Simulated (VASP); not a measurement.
# NiS: what each functional gives, and what it costs, part 5 of 10

Aim: the band gap of NiS at many levels of theory on one cell, with the cost of each. The start is a cell from a database of measured crystal structures.

VASP 6.6.1, plane waves and PAW; the level of theory is named at each step.

So far. Step 5 (Magnetic order: antiferromagnetic, q = (1/2, 1/2, 1/2)): The energy lies -82.8 meV an atom from the first pattern. The run ends antiferromagnetic with a largest moment of 1.26 μB, and the mesh shows a gap of 0.12 eV.

**6. Magnetic order: antiferromagnetic, q = (1/2, 1/2, 0)**

Level of this step: PBEsol, DFT+U (Ni d 4 eV), spin-polarised from an antiferromagnetic start; plane waves and PAW (Ni, S) (VASP).

Next, a pattern with opposite moments, which needs a doubled cell; q is given in the reciprocal vectors of the primitive cell.

INCAR

```
SYSTEM = NiS
PREC = Accurate
ENCUT = 400
EDIFF = 1E-06
NELM = 100
ISMEAR = -1
SIGMA = 0.05
LREAL = .FALSE.
ALGO = Normal
GGA = PS
NBANDS = 44
ISPIN = 2
MAGMOM = 1 -1 1 -1 0 0 0 0
LDAU = .TRUE.
LDAUTYPE = 2
LDAUL = 2 -1
LDAUU = 4 0
LDAUJ = 0 0
LDAUPRINT = 1
LASPH = .TRUE.
LMAXMIX = 4
LORBIT = 11
LWAVE = .FALSE.
LCHARG = .FALSE.
KPAR = 8
ISIF = 2
```

POSCAR

```
NiS
1.0
    6.8600000000      0.0000000000      0.0000000000
    1.7150000000      2.9704671350      0.0000000000
    0.0000000000      0.0000000000      5.3400000000
Ni S
4 4
Direct
    0.0000000000      0.0000000000      0.0000000000
    0.5000000000      0.0000000000      0.0000000000
    0.0000000000      0.0000000000      0.5000000000
    0.5000000000      0.0000000000      0.5000000000
    0.8333333333      0.6666666667      0.2500000000
    0.3333333333      0.6666666667      0.2500000000
    0.1666666667      0.3333333333      0.7500000000
    0.6666666667      0.3333333333      0.7500000000
```

KPOINTS

```
Automatic mesh
0
Gamma
8 8 4
0 0 0
```

The projector-augmented-wave data sets are Ni and S (PBE family, release 64).

Command:

```console
$ mpirun -np 8 vasp_std
```

What it wrote:

```text
[... set-up lines as in an earlier step ...]
 entering main loop
       N       E                     dE             d eps       ncg     rms          rms(c)
DAV:   1     0.474924556557E+03    0.47492E+03   -0.23529E+04 13224   0.140E+03
DAV:   2     0.205380551794E+02   -0.45439E+03   -0.43042E+03 13272   0.342E+02
DAV:   3    -0.343673500442E+02   -0.54905E+02   -0.51816E+02 14396   0.134E+02
DAV:   4    -0.369797415981E+02   -0.26124E+01   -0.25688E+01 16192   0.282E+01
DAV:   5    -0.370658635510E+02   -0.86122E-01   -0.85996E-01 16600   0.530E+00    0.267E+01
DAV:   6    -0.386229376964E+02   -0.15571E+01   -0.34730E+01 16044   0.906E+01    0.243E+01
DAV:   7    -0.355386592027E+02    0.30843E+01   -0.12852E+01 15084   0.692E+01    0.105E+01
DAV:   8    -0.363264111338E+02   -0.78775E+00   -0.14487E+00 19696   0.124E+01    0.881E+00
DAV:   9    -0.363859889488E+02   -0.59578E-01   -0.28111E-01 20012   0.101E+01    0.584E+00
DAV:  10    -0.363402434478E+02    0.45746E-01   -0.41924E-01 21524   0.974E+00    0.368E+00
DAV:  11    -0.363550596788E+02   -0.14816E-01   -0.31368E-01 22516   0.605E+00    0.152E+00
DAV:  12    -0.363621316489E+02   -0.70720E-02   -0.58051E-02 21060   0.295E+00    0.550E-01
DAV:  13    -0.363643738679E+02   -0.22422E-02   -0.20943E-02 19848   0.130E+00    0.387E-01
DAV:  14    -0.363643330192E+02    0.40849E-04   -0.48310E-03 16148   0.123E+00    0.188E-01
DAV:  15    -0.363644679719E+02   -0.13495E-03   -0.17070E-03 16792   0.284E-01    0.695E-02
DAV:  16    -0.363644775947E+02   -0.96228E-05   -0.95596E-05 16112   0.781E-02    0.292E-02
DAV:  17    -0.363644789774E+02   -0.13827E-05   -0.39630E-05 15588   0.572E-02    0.137E-02
DAV:  18    -0.363644861058E+02   -0.71284E-05   -0.32588E-06 14904   0.437E-02    0.101E-02
DAV:  19    -0.363644890365E+02   -0.29307E-05   -0.50805E-06 12840   0.197E-02    0.740E-03
DAV:  20    -0.363644896076E+02   -0.57107E-06   -0.11301E-06  9076   0.160E-02
   1 F= -.36364490E+02 E0= -.36358364E+02  d E =-.122506E-01  mag=    -0.0000
```

Run time: 2.8 min. Hardware: 8 MPI ranks of AMD EPYC 7R43, shared host; peak memory 3.7 GiB.

Parts of OUTCAR (step 6):

```text
   k-points           NKPTS =     75   k-points in BZ     NKDIM =     75   number of bands    NBANDS=     44

   ENCUT  =  400.0 eV  29.40 Ry    5.42 a.u.  11.19  5.59  8.71*2*pi/ulx,y,z

   NELECT =      64.0000    total number of electrons

atom =   1  type =  1  l = 2

 onsite density matrix

spin component  1

  0.9601  0.0005 -0.0003 -0.0139  0.0008
  0.0005  0.9722 -0.0006 -0.0036 -0.0133
 -0.0003 -0.0006  0.9554  0.0011  0.0002
 -0.0139 -0.0036  0.0011  0.9764  0.0005
  0.0008 -0.0133  0.0002  0.0005  0.9610

spin component  2

  0.7301 -0.0149 -0.0125  0.2788  0.0242
 -0.0149  0.5821 -0.0082 -0.0012  0.2616
 -0.0125 -0.0082  0.9463  0.0143  0.0072
  0.2788 -0.0012  0.0143  0.5835 -0.0149
  0.0242  0.2616  0.0072 -0.0149  0.7581

 occupancies and eigenvectors

  o =  0.3545  v =  0.0000  0.0000  0.0000  0.0000  0.0000 -0.5392 -0.3908 -0.0369  0.6769  0.3113      0.0000  0.0000  0.0000  0.0000  0.0000  0.0000  0.0000  0.0000  0.0000  0.0000
  o =  0.4065  v =  0.0000  0.0000  0.0000  0.0000  0.0000  0.2845 -0.7122 -0.0000 -0.4112  0.4927      0.0000  0.0000  0.0000  0.0000  0.0000  0.0000  0.0000  0.0000  0.0000  0.0000
  o =  0.9447  v =  0.0000  0.0000  0.0000  0.0000  0.0000 -0.6195  0.2938 -0.3780 -0.5089  0.3577      0.0000  0.0000  0.0000  0.0000  0.0000  0.0000  0.0000  0.0000  0.0000  0.0000
  o =  0.9471  v =  0.0000  0.0000  0.0000  0.0000  0.0000 -0.4112 -0.4927  0.0000 -0.2845 -0.7122      0.0000  0.0000  0.0000  0.0000  0.0000  0.0000  0.0000  0.0000  0.0000  0.0000
  o =  0.9475  v =  0.0000  0.0000  0.0000  0.0000  0.0000 -0.2746  0.1045  0.9251 -0.1810  0.1586      0.0000  0.0000  0.0000  0.0000  0.0000  0.0000  0.0000  0.0000  0.0000  0.0000
  o =  0.9520  v = -0.7591  0.2372  0.0815 -0.4109  0.4383  0.0000  0.0000  0.0000  0.0000  0.0000      0.0000  0.0000  0.0000  0.0000  0.0000  0.0000  0.0000  0.0000  0.0000  0.0000
  o =  0.9521  v =  0.4049  0.5080 -0.0000  0.2933  0.7014  0.0000  0.0000  0.0000  0.0000  0.0000      0.0000  0.0000  0.0000  0.0000  0.0000  0.0000  0.0000  0.0000  0.0000  0.0000
  o =  0.9554  v =  0.0796 -0.0007  0.9958  0.0011 -0.0459  0.0000  0.0000  0.0000  0.0000  0.0000      0.0000  0.0000  0.0000  0.0000  0.0000  0.0000  0.0000  0.0000  0.0000  0.0000
  o =  0.9795  v =  0.2933 -0.7014  0.0000 -0.4049  0.5080  0.0000  0.0000  0.0000  0.0000  0.0000      0.0000  0.0000  0.0000  0.0000  0.0000  0.0000  0.0000  0.0000  0.0000  0.0000
  o =  0.9862  v = -0.4092 -0.4401  0.0424  0.7624  0.2363  0.0000  0.0000  0.0000  0.0000  0.0000      0.0000  0.0000  0.0000  0.0000  0.0000  0.0000  0.0000  0.0000  0.0000  0.0000

atom =   2  type =  1  l = 2

 onsite density matrix

spin component  1

spin component  2

 occupancies and eigenvectors

  o =  0.3545  v = -0.5392 -0.3908 -0.0369  0.6769  0.3113  0.0000  0.0000  0.0000  0.0000  0.0000      0.0000  0.0000  0.0000  0.0000  0.0000  0.0000  0.0000  0.0000  0.0000  0.0000
  o =  0.4065  v =  0.2845 -0.7122 -0.0000 -0.4112  0.4927  0.0000  0.0000  0.0000  0.0000  0.0000      0.0000  0.0000  0.0000  0.0000  0.0000  0.0000  0.0000  0.0000  0.0000  0.0000
  o =  0.9447  v = -0.6195  0.2938 -0.3780 -0.5089  0.3577  0.0000  0.0000  0.0000  0.0000  0.0000      0.0000  0.0000  0.0000  0.0000  0.0000  0.0000  0.0000  0.0000  0.0000  0.0000
  o =  0.9471  v = -0.4112 -0.4927  0.0000 -0.2845 -0.7122  0.0000  0.0000  0.0000  0.0000  0.0000      0.0000  0.0000  0.0000  0.0000  0.0000  0.0000  0.0000  0.0000  0.0000  0.0000
  o =  0.9475  v = -0.2746  0.1045  0.9251 -0.1810  0.1586  0.0000  0.0000  0.0000  0.0000  0.0000      0.0000  0.0000  0.0000  0.0000  0.0000  0.0000  0.0000  0.0000  0.0000  0.0000
  o =  0.9520  v =  0.0000  0.0000  0.0000  0.0000  0.0000 -0.7591  0.2372  0.0815 -0.4109  0.4383      0.0000  0.0000  0.0000  0.0000  0.0000  0.0000  0.0000  0.0000  0.0000  0.0000
[...]
o =  0.4065  v =  0.2845  0.7122 -0.0000  0.4112  0.4927  0.0000  0.0000  0.0000  0.0000  0.0000      0.0000  0.0000  0.0000  0.0000  0.0000  0.0000  0.0000  0.0000  0.0000  0.0000
  o =  0.9447  v = -0.6195 -0.2938 -0.3780  0.5089  0.3577  0.0000  0.0000  0.0000  0.0000  0.0000      0.0000  0.0000  0.0000  0.0000  0.0000  0.0000  0.0000  0.0000  0.0000  0.0000
  o =  0.9471  v = -0.4112  0.4927  0.0000  0.2845 -0.7122  0.0000  0.0000  0.0000  0.0000  0.0000      0.0000  0.0000  0.0000  0.0000  0.0000  0.0000  0.0000  0.0000  0.0000  0.0000
  o =  0.9475  v = -0.2746 -0.1045  0.9251  0.1810  0.1586  0.0000  0.0000  0.0000  0.0000  0.0000      0.0000  0.0000  0.0000  0.0000  0.0000  0.0000  0.0000  0.0000  0.0000  0.0000
  o =  0.9520  v =  0.0000  0.0000  0.0000  0.0000  0.0000 -0.7591 -0.2372  0.0815  0.4109  0.4383      0.0000  0.0000  0.0000  0.0000  0.0000  0.0000  0.0000  0.0000  0.0000  0.0000
  o =  0.9521  v =  0.0000  0.0000  0.0000  0.0000  0.0000  0.4049 -0.5080 -0.0000 -0.2933  0.7014      0.0000  0.0000  0.0000  0.0000  0.0000  0.0000  0.0000  0.0000  0.0000  0.0000
  o =  0.9554  v =  0.0000  0.0000  0.0000  0.0000  0.0000  0.0796  0.0007  0.9958 -0.0011 -0.0459      0.0000  0.0000  0.0000  0.0000  0.0000  0.0000  0.0000  0.0000  0.0000  0.0000
  o =  0.9795  v =  0.0000  0.0000  0.0000  0.0000  0.0000  0.2933  0.7014  0.0000  0.4049  0.5080      0.0000  0.0000  0.0000  0.0000  0.0000  0.0000  0.0000  0.0000  0.0000  0.0000
  o =  0.9862  v =  0.0000  0.0000  0.0000  0.0000  0.0000 -0.4092  0.4401  0.0424 -0.7624  0.2363      0.0000  0.0000  0.0000  0.0000  0.0000  0.0000  0.0000  0.0000  0.0000  0.0000

 E-fermi :   8.1921

 spin component 1
 k-point     1 :       0.0000    0.0000    0.0000
  band No.  band energies     occupation
    ...
     28       6.8654      1.00000
     29       7.0914      1.00000
     30       7.0935      1.00000
     31       7.6533      0.99998
     32       7.7089      0.99994
     33       8.7922      0.00001
     34       8.8574      0.00000
     35      10.1415      0.00000
     36      10.6092      0.00000
     37      12.0976      0.00000
    ...

 k-point     2 :       0.1250    0.0000    0.0000
  band No.  band energies     occupation
    ...
     28       6.7637      1.00000
     29       6.9057      1.00000
     30       7.0460      1.00000
     31       7.6511      0.99998
     32       7.7501      0.99986
     33       8.7742      0.00001
     34       8.9693      0.00000
     35       9.9464      0.00000
     36      10.5974      0.00000
     37      12.4363      0.00000
    ...

  Total       -0.2385298     -0.9205937     -1.0392922     -0.5906846      0.0000000      0.0000000
  in kB       -3.5120699    -13.5546546    -15.3023498     -8.6971335      0.0000000      0.0000000
  external PRESSURE =     -10.7896915 kB  Pullay stress =       0.0000000 kB

 POSITION                                       TOTAL-FORCE (eV/Angst)
 -----------------------------------------------------------------------------------
      0.00000      0.00000      0.00000         0.000000      0.000000     -0.000000
      3.43000      0.00000      0.00000         0.000000      0.000000     -0.000000
      0.00000      0.00000      2.67000         0.000000      0.000000     -0.000000
      3.43000      0.00000      2.67000         0.000000      0.000000     -0.000000
      6.86000      1.98031      1.33500        -0.054457      0.031441     -0.000000
      3.43000      1.98031      1.33500        -0.054457      0.031441     -0.000000
      1.71500      0.99016      4.00500         0.054457     -0.031441      0.000000
      5.14500      0.99016      4.00500         0.054457     -0.031441      0.000000
 -----------------------------------------------------------------------------------
    total drift:                                0.000000     -0.000000      0.000000

  FREE ENERGIE OF THE ION-ELECTRON SYSTEM (eV)
  ---------------------------------------------------
  free  energy   TOTEN  =       -36.3644896076 eV

  energy  without entropy=      -36.3522390280  energy(sigma->0) =      -36.35836432

 magnetization (x)
# of ion       s       p       d       tot
------------------------------------------
    1       -0.002  -0.001   1.225   1.223
    2        0.002   0.001  -1.225  -1.223
    3       -0.002  -0.001   1.225   1.223
    4        0.002   0.001  -1.225  -1.223
    5        0.008   0.060   0.000   0.067
    6       -0.008  -0.060   0.000  -0.067
    7        0.008   0.060   0.000   0.067
    8       -0.008  -0.060   0.000  -0.067
--------------------------------------------------
tot          0.000   0.000   0.000   0.000

[... 2 parts as in an earlier step ...]

[... 13 further parts left out ...]
```

This step gave:

- irreducible k-points: 75
- symmetry operations: 8
- free energy (TOTEN): -36.36 eV
- energy at zero smearing: -36.36 eV
- Fermi energy: 8.192 eV
- pressure: -1.079 GPa
- metallic: yes

Spin moment in the PAW sphere by atom:

| atom | spin moment in the PAW sphere (μB) |
| --- | --- |
| Ni1 | 1.22 |
| Ni2 | -1.22 |
| Ni3 | 1.22 |
| Ni4 | -1.22 |
| S5 | 0.07 |
| S6 | -0.07 |
| S7 | 0.07 |
| S8 | -0.07 |

Force by atom:

| atom | x (eV/Å) | y (eV/Å) | z (eV/Å) | size |
| --- | --- | --- | --- | --- |
| Ni1 | 0.0000 | 0.0000 | 0.0000 | 0.0000 |
| Ni2 | 0.0000 | 0.0000 | 0.0000 | 0.0000 |
| Ni3 | 0.0000 | 0.0000 | 0.0000 | 0.0000 |
| Ni4 | 0.0000 | 0.0000 | 0.0000 | 0.0000 |
| S5 | -0.0545 | 0.0314 | 0.0000 | 0.0629 |
| S6 | -0.0545 | 0.0314 | 0.0000 | 0.0629 |
| S7 | 0.0545 | -0.0314 | 0.0000 | 0.0629 |
| S8 | 0.0545 | -0.0314 | 0.0000 | 0.0629 |

The energy lies -85.8 meV an atom from the first pattern. The run ends antiferromagnetic with a largest moment of 1.22 μB, and the mesh shows no gap.

**7. The orders side by side**

This step: collinear orders at PBEsol, DFT+U (Ni d 4 eV); plane waves and PAW (VASP 6.6.1).

No new run; the numbers come from the runs before.

Patterns, by row:

| start | atoms | energy less that of the first (meV/atom) | largest site moment (μB) | end state |
| --- | --- | --- | --- | --- |
| ferromagnetic | 4 | 0 | 1.17 | ferromagnetic |
| antiferromagnetic within the cell | 4 | -148.8 | 1.2 | antiferromagnetic |
| antiferromagnetic, q = (0, 0, 1/2) | 8 | -92.9 | 1.26 | antiferromagnetic |
| antiferromagnetic, q = (1/2, 1/2, 1/2) | 8 | -82.8 | 1.26 | antiferromagnetic |
| antiferromagnetic, q = (1/2, 1/2, 0) | 8 | -85.8 | 1.22 | antiferromagnetic |

The session goes on in the lowest magnetic state found: antiferromagnetic. The next one lies 55.9 meV an atom higher. The search used PBEsol + U; the runs below name their own level.

(Continued in part 6 of 10.)

[Lines on the potential files, build, host, timing and source positions are cut from VASP's logs without a mark.]

[Logs are printed without paths, hosts, clocks, repeated set-up lines and the standing remarks that a program may print on its own settings, such as how far it seeks lower states.]

[Hosts, paths, dates, database ids (printed as entryN), source tags and the programs' standing remarks are cut or masked in the printed files.]

[A measured line is paired with the nearest computed mode of its activity, which favours agreement.]

[In band tables of VASP the shares of atoms and orbitals are scaled to a sum of 1 inside the atoms' spheres.]
